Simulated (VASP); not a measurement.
# Ti5Al2C3 (R3m) in VASP: single point with PBEsol

Aim: the single point of Ti5Al2C3 with PBEsol.

Everything below comes from runs of VASP 6.6.1. Logs are shortened: lines on timing, memory, paths and dates and some standing lists are left out, and cuts for length are marked.

### 1 The cell of the first run

Symmetry: R3m, No. 160, trigonal system. The conventional cell has a = 3.046 Å, b = 3.046 Å, c = 48.217 Å, α = 90.00°, β = 90.00°, γ = 120.00°. Within 3.1 Å of Ti (site symmetry 3m) lie 6 C at 2.18 Å and 12 Ti at 2.93 to 3.05 Å. Ti (site symmetry 3m) has 3 C at 2.06 Å and 1 Al at 2.28 Å within 2.7 Å. Within 2.9 Å of Ti (site symmetry 3m) lie 3 C at 2.09 Å and 3 Al at 2.87 Å and 3 Ti at 2.87 Å. Within 2.9 Å of Ti (site symmetry 3m) lie 3 C at 2.09 Å and 3 Al at 2.87 Å and 3 Ti at 2.87 Å. Within 2.7 Å of Ti (site symmetry 3m) lie 3 C at 2.06 Å. Within 3.9 Å of Al (site symmetry 3m) lie 6 Ti at 2.87 to 2.88 Å and 6 Al at 3.05 Å and 6 C at 3.79 to 3.83 Å. Within 3.1 Å of Al (site symmetry 3m) lie 4 Ti at 2.28 to 2.87 Å and 6 Al at 3.05 Å. Within 2.7 Å of C (site symmetry 3m) lie 6 Ti at 2.06 to 2.18 Å.

### 2 Single point, PBEsol (the part above a cut slid along it)

File INCAR:

```
SYSTEM = Ti5Al2C3
PREC = Accurate
ENCUT = 520
EDIFF = 1E-6
ISMEAR = 0
SIGMA = 0.15
LREAL = .FALSE.
LASPH = .TRUE.
NELM = 60
ALGO = Fast
ISIF = 2
LWAVE = .FALSE.
LCHARG = .FALSE.
GGA = PS
NBANDS = 50
```

File KPOINTS:

```
Automatic mesh
0
G
  15 15 3
  0 0 0
```

File POSCAR:

```
Ti5Al2C3
1.0
   -3.0455886532      0.0000000000      0.0000000000
   -1.5227943266     -2.6375571432      0.0000000000
   -1.5229466060     -0.8792736330     16.0723967276
Ti Al C
5 2 3
Direct
    0.3551927600      0.3551927600      0.2172000000
    0.7372399426      0.7372399426      0.0710730648
    0.1649590736      0.1649590736      0.7878439949
   -0.1212735536     -0.1212735536      0.6465560051
   -0.0268544226     -0.0268544226      0.3633269352
    0.2590954042      0.2590954042      0.5054632411
   -0.2154098842     -0.2154098842      0.9289367589
    0.6619646170      0.6619646170      0.2968764613
    0.0484209030      0.0484209030      0.1375235387
   -0.4781572400     -0.4781572400      0.7172000000
```

Potentials or basis: VASP PAW PBE potentials, release 64 (Ti_sv, Al, C).

Run with:

```
$ cat potpaw_PBE.64/Ti_sv/POTCAR potpaw_PBE.64/Al/POTCAR potpaw_PBE.64/C/POTCAR > POTCAR
$ mpirun -np 1 vasp_std > vasp.out
```

OUTCAR:

```text
SYSTEM = Ti5Al2C3
   PREC = Accurate
   ENCUT = 520
   EDIFF = 1E-6
   ISMEAR = 0
   LREAL = .FALSE.
   LASPH = .TRUE.
   NELM = 60
   ISIF = 2
   GGA = PS

 ion  position               nearest neighbor table
   1  0.355  0.355  0.217-   9 2.18   8 2.18   9 2.18   8 2.18   9 2.18   8 2.18
   2  0.737  0.737  0.071-   9 2.06   9 2.06   9 2.06   7 2.28
   3  0.165  0.165  0.788-  10 2.09  10 2.09  10 2.09   7 2.87   7 2.87   7 2.87   4 2.87   4 2.87
                             4 2.87
   4  0.879  0.879  0.647-  10 2.09  10 2.09  10 2.09   6 2.87   6 2.87   6 2.87   3 2.87   3 2.87
                             3 2.87
   5  0.973  0.973  0.363-   8 2.06   8 2.06   8 2.06   6 2.88   6 2.88   6 2.88
   6  0.259  0.259  0.505-   4 2.87   4 2.87   4 2.87   5 2.88   5 2.88   5 2.88
   7  0.785  0.785  0.929-   2 2.28   3 2.87   3 2.87   3 2.87
   8  0.662  0.662  0.297-   5 2.06   5 2.06   5 2.06   1 2.18   1 2.18   1 2.18
   9  0.048  0.048  0.138-   2 2.06   2 2.06   2 2.06   1 2.18   1 2.18   1 2.18
  10  0.522  0.522  0.717-   4 2.09   3 2.09   4 2.09   3 2.09   4 2.09   3 2.09

  LATTYP: Found a trigonal (rhomboedric) cell.
 ALAT       =    16.1682867829
 COS(alpha) =     0.9822587389

  Lattice vectors:

 A1 = (   1.5226420472,  -0.8792736330,  16.0723967276)
 A2 = (  -0.0001522794,   1.7582835102,  16.0723967276)
 A3 = (  -1.5229466060,  -0.8792736330,  16.0723967276)

Analysis of symmetry for initial positions (statically):
=====================================================================
 Subroutine PRICEL returns:
 Original cell was already a primitive cell.

 Routine SETGRP: Setting up the symmetry group for a
 trigonal (rhombohedral) supercell.

 Subroutine GETGRP returns: Found  2 space group operations
 (whereof  2 operations were pure point group operations)
 out of a pool of 12 trial point group operations.

The static configuration has the point symmetry C_1h.

Analysis of symmetry for dynamics (positions and initial velocities):
=====================================================================
 Subroutine PRICEL returns:
 Original cell was already a primitive cell.

 Routine SETGRP: Setting up the symmetry group for a
 trigonal (rhombohedral) supercell.

 Subroutine GETGRP returns: Found  2 space group operations
 (whereof  2 operations were pure point group operations)
 out of a pool of 12 trial point group operations.

The dynamic configuration has the point symmetry C_1h.

 Subroutine INISYM returns: Found  2 space group operations
 (whereof  2 operations are pure point group operations),
 and found     1 'primitive' translations
[... 138 lines left out ...]
   NFREE  =      0    steps in history (QN), initial steepest desc. (CG)
   ISIF   =      2    stress and relaxation
   ISYM   =      2    0-nonsym 1-usesym 2-fastsym
   POTIM  = 0.5000    time-step for ionic-motion
   TEBEG  =    0.0;   TEEND  =   0.0 temperature during run
   PSTRESS=    0.0 pullay stress
   NELECT =      78.0000    total number of electrons
   NUPDOWN=      -1.0000    fix difference up-down
   EMIN   =  10.00;   EMAX   =-10.00  energy-range for DOS
   EFERMI =   0.00;   METHOD = LEGACY
   ISMEAR =     0;   SIGMA  =   0.15  broadening in eV -4-tet -1-fermi 0-gaus
   EFERMI_NEDOS =   21; number of points for ismear=-14 and -15
   IALGO  =     68    algorithm
   IMIX   =      4    mixing-type and parameters
     AMIX     =   0.40;   BMIX     =  1.00
     AMIX_MAG =   1.60;   BMIX_MAG =  1.00
  volume/ion in A,a.u.               =      12.91        87.13
  Fermi-wavevector in a.u.,A,eV,Ry     =   1.383954  2.615295 26.059643  1.915330
  Thomas-Fermi vector in A             =   2.508504
   LORBIT       =      0    0 simple, 1 ext, 2 COOP (PROOUT), +10 PAW based schemes
   GGA     = PS    functional components
   LHFCALC =     F    Hartree Fock is set to
   AEXX    =    0.0000 exact exchange contribution
   IVDW    =     0    specifies the selected vdW correction
   LEPSILON=     F    determine dielectric tensor
   LRPA    =     F    only Hartree local field effects (RPA)
 non-spin polarized calculation
 RMM-DIIS sequential band-by-band and
 Gauss-broadening in eV      SIGMA  =   0.15
  energy-cutoff  :      520.00
  volume of cell :      129.11
 maximum number of plane-waves:      3502
   NGX = 11   NGY = 11   NGZ = 59

 number of electron      77.9999998 magnetization

 Free energy of the ion-electron system (eV)
  ---------------------------------------------------
  ext. energy  EPLUGINS =         0.00000000
  ---------------------------------------------------
  free energy    TOTEN  =       -85.12945577 eV

  energy without entropy =      -85.07796667  energy(sigma->0) =      -85.10371122

 E-fermi :   8.4271     XC(G=0): -11.7784

 val. band max:        8.4118635463   @ k =   0.2000   0.1333   0.3333
 cond. band min:       8.4289222871   @ k =  -0.1333  -0.4000   0.3333
 fundamental gap:      0.0170587408
 Fermi energy:         8.4270756300

 k-point     1 :       0.0000    0.0000    0.0000
  band No.  band energies     occupation
      1     -47.9424      2.00000
      2     -47.8841      2.00000
      3     -47.8479      2.00000
      4     -47.8045      2.00000
      5     -47.7579      2.00000
      6     -24.6061      2.00000
[... 1261 lines left out ...]
     49      11.1632      0.00000
     50      11.4459      0.00000

 [... further k-points ...]
[... 5 lines left out ...]
  --------------------------------------------------------------------------------------
  -------------------------------------------------------------------------------------
  Total       -0.2712019     -0.2714031      8.6777434      0.0001742     -0.0006693     -0.0011593
  in kB       -3.3654998     -3.3679958    107.6870850      0.0021616     -0.0083060     -0.0143863
  external PRESSURE =      33.6511965 kB  Pullay stress =       0.0000000 kB

 VOLUME and BASIS-vectors are now :
 -----------------------------------------------------------------------------
  energy-cutoff  :      520.00
  volume of cell :      129.11
      direct lattice vectors                 reciprocal lattice vectors
    -3.045588653  0.000000000  0.000000000    -0.328343750  0.189569353 -0.020741565
    -1.522794327 -2.637557143  0.000000000     0.000000000 -0.379138705 -0.020741565
    -1.522946606 -0.879273633 16.072396728     0.000000000  0.000000000  0.062218474

 POSITION                                       TOTAL-FORCE (eV/Angst)
 -----------------------------------------------------------------------------------
     -1.95344     -1.12782      3.49092         0.000060      0.000035      0.078473
     -3.47623     -2.00701      1.14231        -0.000378     -0.000218      3.799984
     -1.95344     -1.12782     12.66254         0.000068      0.000039     -0.339871
     -4.99903     -2.88619     10.39170         0.000009      0.000005      0.057870
     -4.99903     -2.88619      5.83953        -0.000081     -0.000047      0.016836
     -1.95344     -1.12782      8.12401         0.000011      0.000007     -0.039284
     -4.99903     -2.88619     14.93024         0.000492      0.000284     -3.291872
     -3.47623     -2.00701      4.77152         0.000053      0.000031     -0.040792
     -0.43065     -0.24863      2.21033        -0.000169     -0.000098     -0.191900
     -3.47623     -2.00701     11.52712        -0.000064     -0.000037     -0.049445
 -----------------------------------------------------------------------------------
    total drift:                               -0.000119     -0.000069     -0.001541

  FREE ENERGIE OF THE ION-ELECTRON SYSTEM (eV)
  ---------------------------------------------------
  free  energy   TOTEN  =       -85.1294557693 eV

  energy  without entropy=      -85.0779666731  energy(sigma->0) =      -85.10371122
```

stdout:

```text
POSCAR found type information on POSCAR TiAlC
 POSCAR found :  3 types and      10 ions
 scaLAPACK will be used
 -----------------------------------------------------------------------------
|                                                                             |
|                                                                             |
[... 103 lines left out ...]
WARNING in EDDRMM: call to ZHEGV failed, returncode =   6  3      7
WARNING in EDDRMM: call to ZHEGV failed, returncode =   6  3     20
WARNING in EDDRMM: call to ZHEGV failed, returncode =   8  4     20
WARNING in EDDRMM: call to ZHEGV failed, returncode =   8  4     48
WARNING in EDDRMM: call to ZHEGV failed, returncode =   8  4     34
WARNING in EDDRMM: call to ZHEGV failed, returncode =   8  4     34
WARNING in EDDRMM: call to ZHEGV failed, returncode =   8  4     28
WARNING in EDDRMM: call to ZHEGV failed, returncode =   6  3     31
```

Wall time 2.2 h (1 thread of Oxide Virtual Turin-like, shared host); peak memory 0.89 GiB.

What came out:

```
Free energy            : -85.1295 eV
Pressure               : 3.4 GPa
Largest force          : 3.800 eV/Å
Band gap on the k mesh : zero (bands 39 and 40 overlap by 1.11 eV)
```

Forces in eV/Å, atoms in the order of the input:
```
Ti   0.000  0.000  0.078
Ti   0.000  0.000  3.800
Ti   0.000  0.000 -0.340
Ti   0.000  0.000  0.058
Ti   0.000  0.000  0.017
Al   0.000  0.000 -0.039
Al   0.000  0.000 -3.292
C    0.000  0.000 -0.041
C    0.000  0.000 -0.192
C    0.000  0.000 -0.049
```

Stress tensor (GPa, compression positive):
```
-0.34  0.00  0.00
 0.00 -0.34  0.00
 0.00  0.00 10.77
```

Caveat: the cell differs from its parent crystal (the part above a cut slid along it); the stress differs along the axes, from -0 to 11 GPa; the PAW data sets were made with another functional, which shifts forces and pressure a little.
